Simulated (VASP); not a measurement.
# Local probes of Osmium, part 2 of 2

Wanted: the field gradients at the nuclei of Osmium. The cell has space group P6_3/mmc. The start is a cell from a database of measured crystal structures.

VASP 6.6.1, plane waves and PAW; the level of theory is named at each step.

So far. Step 2 (Local probes at LDA): The largest gradient is -60.73 V/Å², at Os1. Step 3 (Changed settings): The run ended without an error. Its largest |Vzz| is 60.777 V/Å², against 60.726 in the first run. It isn't used below.

## 4. Local probes at r2SCAN

This step: r2SCAN; plane waves and PAW (Os_pv) (VASP 6.6.1).

Field gradients probe the charge near the nuclei, so LASPH is on and the cutoff is at least 1.4 times the default of the data sets; this run is at r2SCAN.

Input file INCAR:

```
SYSTEM = Os
PREC = Accurate
ENCUT = 400
EDIFF = 1E-07
NELM = 100
ISMEAR = -1
SIGMA = 0.05
LREAL = .FALSE.
ALGO = Normal
METAGGA = R2SCAN
LASPH = .TRUE.
NBANDS = 20
LORBIT = 11
LWAVE = .FALSE.
LCHARG = .FALSE.
KPAR = 2
LEFG = .TRUE.
```

Input file POSCAR:

```
Os
1.0
    2.7341000000      0.0000000000      0.0000000000
   -1.3670500000      2.3678000565      0.0000000000
    0.0000000000      0.0000000000      4.3197000000
Os
2
Direct
    0.6666666667      0.3333333333      0.7500000000
    0.3333333333      0.6666666667      0.2500000000
```

Input file KPOINTS:

```
Automatic mesh
0
Gamma
12 12 6
0 0 0
```

Potentials, in the order of the species: Os_pv (PBE family, release 64).

Run with:

```
mpirun -np 2 vasp_std
```

The log of the run:

```text
[banner, memory and clock lines left out]
running    2 mpi-ranks, on    1 nodes
 distrk:  each k-point on    1 cores,    2 groups
 distr:  one band on    1 cores,    1 groups

 POSCAR found type information on POSCAR Os
 POSCAR found :  1 types and       2 ions
 [... a notice as in an earlier step ...]

 LDA part: xc-table for (None), standard interpolation
 POSCAR, INCAR and KPOINTS ok, starting setup
 FFT: planning ... GRIDC
 FFT: planning ... GRID_SOFT
 FFT: planning ... GRID
 WAVECAR not read
 entering main loop
       N       E                     dE             d eps       ncg     rms          rms(c)
DAV:   1     0.169198689119E+03    0.16920E+03   -0.14373E+04  3056   0.159E+03
DAV:   2    -0.102655065999E+03   -0.27185E+03   -0.26326E+03  3080   0.514E+02
DAV:   3    -0.114640565100E+03   -0.11985E+02   -0.11413E+02  3468   0.103E+02
DAV:   4    -0.114804218894E+03   -0.16365E+00   -0.16320E+00  3304   0.119E+01
DAV:   5    -0.114805242798E+03   -0.10239E-02   -0.10238E-02  3428   0.101E+00    0.280E+01
DAV:   6    -0.106050665409E+03    0.87546E+01   -0.35014E+00  3344   0.215E+01    0.991E+00
DAV:   7    -0.105968568447E+03    0.82097E-01   -0.37826E-01  3276   0.623E+00    0.261E+00
DAV:   8    -0.105965097521E+03    0.34709E-02   -0.24839E-02  3384   0.160E+00    0.486E-01
DAV:   9    -0.105964033794E+03    0.10637E-02   -0.60803E-03  3256   0.870E-01    0.455E-02
DAV:  10    -0.105964055712E+03   -0.21919E-04   -0.21036E-04  3308   0.138E-01    0.702E-02
DAV:  11    -0.105964041709E+03    0.14003E-04   -0.98522E-05  3404   0.117E-01    0.326E-02
DAV:  12    -0.105964038928E+03    0.27815E-05   -0.83571E-06  3272   0.308E-02    0.559E-03
DAV:  13    -0.105964038731E+03    0.19634E-06   -0.35323E-07  3344   0.510E-03    0.332E-03
DAV:  14    -0.105964039075E+03   -0.34341E-06   -0.65107E-08  1756   0.290E-03    0.253E-04
DAV:  15    -0.105964039108E+03   -0.33564E-07   -0.21723E-08  1588   0.127E-03
ion   1
     0.0000000     0.0000000    -0.0000000    -0.3391478    -0.0000000    -0.0000000
     0.0000668     0.0000000    -0.0000000    -0.3391478    -0.0000000    -0.0000000
     0.0000920     0.0000000    -0.0000000    -0.3391478    -0.0000000    -0.0000000
     0.0001268     0.0000000    -0.0000000    -0.3391478    -0.0000000    -0.0000000
     0.0001746     0.0000000    -0.0000000    -0.3391477    -0.0000000    -0.0000000

     0.0000000     0.0000000    -0.0000000    47.1133927     0.0000000    -0.0000002
     0.0000668     0.0000000    -0.0000000    47.0572125     0.0000000    -0.0000002
     0.0000920     0.0000000    -0.0000000    47.0307045     0.0000000    -0.0000002
     0.0001268     0.0000000    -0.0000000    46.9904707     0.0000000    -0.0000002
     0.0001746     0.0000000    -0.0000000    46.9296702     0.0000000    -0.0000002

ion   2
     0.0000000     0.0000000     0.0000000    -0.3391478     0.0000000    -0.0000000
     0.0000668     0.0000000     0.0000000    -0.3391478     0.0000000    -0.0000000
     0.0000920     0.0000000     0.0000000    -0.3391478     0.0000000    -0.0000000
     0.0001268     0.0000000     0.0000000    -0.3391478     0.0000000    -0.0000000
     0.0001746     0.0000000     0.0000000    -0.3391477     0.0000000    -0.0000000

     0.0000000     0.0000000     0.0000000    47.1133927     0.0000000    -0.0000002
     0.0000668     0.0000000     0.0000000    47.0572125     0.0000000    -0.0000002
     0.0000920     0.0000000     0.0000000    47.0307045     0.0000000    -0.0000002
     0.0001268     0.0000000     0.0000000    46.9904707     0.0000000    -0.0000002
     0.0001746     0.0000000     0.0000000    46.9296702     0.0000000    -0.0000002

   1 F= -.10596404E+03 E0= -.10595917E+03  d E =-.973760E-02
```

Wall time 62 s (2 MPI ranks of Intel Xeon Platinum 8488C (Sapphire Rapids), shared host); peak memory 0.25 GiB; 1.9 min of CPU time.

OUTCAR, selected parts (step 4):

```text
 Found     76 irreducible k-points:

   NELECT =      28.0000    total number of electrons

 E-fermi :   8.8470

 k-point     1 :       0.0000    0.0000    0.0000
  band No.  band energies     occupation
    ...
     12       6.5888      2.00000
     13       6.5888      2.00000
     14       7.2608      2.00000
     15       7.2608      2.00000
     16       8.8827      0.65738
     17      10.6595      0.00000
     18      10.6595      0.00000
     19      18.4656      0.00000
     20      23.6962      0.00000

 k-point     2 :       0.0833    0.0000    0.0000
  band No.  band energies     occupation
    ...
     12       6.4874      2.00000
     13       6.8296      2.00000
     14       6.8565      2.00000
     15       7.0581      2.00000
     16       7.8733      2.00000
     17      10.7977      0.00000
     18      12.1572      0.00000
     19      18.4386      0.00000
     20      24.2895      0.00000

  Total        0.7121903      0.7121903      0.9731580      0.0000000      0.0000000      0.0000000
  in kB       40.8031449     40.8031449     55.7546287      0.0000000      0.0000000      0.0000000
  external PRESSURE =      45.7869728 kB  Pullay stress =       0.0000000 kB

 POSITION                                       TOTAL-FORCE (eV/Angst)
 -----------------------------------------------------------------------------------
      1.36705      0.78927      3.23977        -0.000000      0.000000      0.000000
     -0.00000      1.57853      1.07993         0.000000      0.000000      0.000000
 -----------------------------------------------------------------------------------
    total drift:                               -0.000000      0.000000     -0.000000

  FREE ENERGIE OF THE ION-ELECTRON SYSTEM (eV)
  ---------------------------------------------------
  free  energy   TOTEN  =      -105.9640391084 eV

  energy  without entropy=     -105.9543015077  energy(sigma->0) =     -105.95917031

 Electric field gradients after diagonalization (V/A^2)
 (convention: |V_zz| > |V_xx| > |V_yy|)
----------------------------------------------------------------------
 ion       V_xx      V_yy      V_zz     asymmetry (V_yy - V_xx)/ V_zz
----------------------------------------------------------------------
   1      29.585    29.584   -59.168       0.000
   2      29.585    29.584   -59.168       0.000
----------------------------------------------------------------------

 total charge
# of ion       s       p       d       tot
------------------------------------------
    1        0.546   6.568   5.684  12.799
    2        0.546   6.568   5.684  12.799
--------------------------------------------------
tot          1.093  13.135  11.369  25.597

[... 9 parts as in an earlier step ...]

[... 5 further parts left out ...]
```

The PAW data sets were made with PBE, which is usual practice but a small mismatch for other functionals.

Numbers from this step:

```
free energy (TOTEN)     : -105.9640 eV
energy at zero smearing : -105.9592 eV
Fermi energy            : 8.847 eV
pressure                : 4.579 GPa
```

Electric field gradients, by row:

```csv
atom,Vxx (V/Å²),Vyy (V/Å²),Vzz (V/Å²),asymmetry
Os1,29.59,29.58,-59.17,0
Os2,29.59,29.58,-59.17,0
```

The largest gradient is -59.17 V/Å², at Os1.

## 5. Summary

This step: electric field gradients, LDA, r2SCAN; plane waves and PAW (VASP 6.6.1).

Derived from the runs above.

Cost is wall time times ranks on a shared host. EFG, by row:

```csv
functional,Vzz Os1 (V/Å²),cost (core minutes)
LDA,-60.73,0.61
r2SCAN,-59.17,2.07
```

## 6. Outcome

| Item | Value |
| --- | --- |
| LDA | largest \|Vzz\| 60.7 V/Å² |
| r2SCAN | largest \|Vzz\| 59.2 V/Å² |

**Reading.** The largest field gradient is that at Os1, Vzz = -60.7 V/Å² at LDA, with an asymmetry of 0.00. On that site the functionals span -60.7 to -59.2 V/Å², at costs of 0.61 to 2.1 core minutes. For isotopes with a quadrupole moment, the coupling follows from Vzz times that moment. Kohn-Sham core levels are too shallow against measured binding energies; only differences between inequivalent sites of one element, where there are any, carry meaning. The given cell is kept, although it stands at -3.3 GPa at LDA and ENCUT = 400 eV, which holds the mismatch of the given cell with this functional and any basis-set error.

[Lines on the potential files, build, host, timing and source positions are cut from VASP's logs without a mark.]

[Logs are printed without paths, hosts, clocks, repeated set-up lines and the standing remarks that a program may print on its own settings, such as how far it seeks lower states.]

[Hosts, paths, dates, database ids (printed as entryN), source tags and the programs' standing remarks are cut or masked in the printed files.]
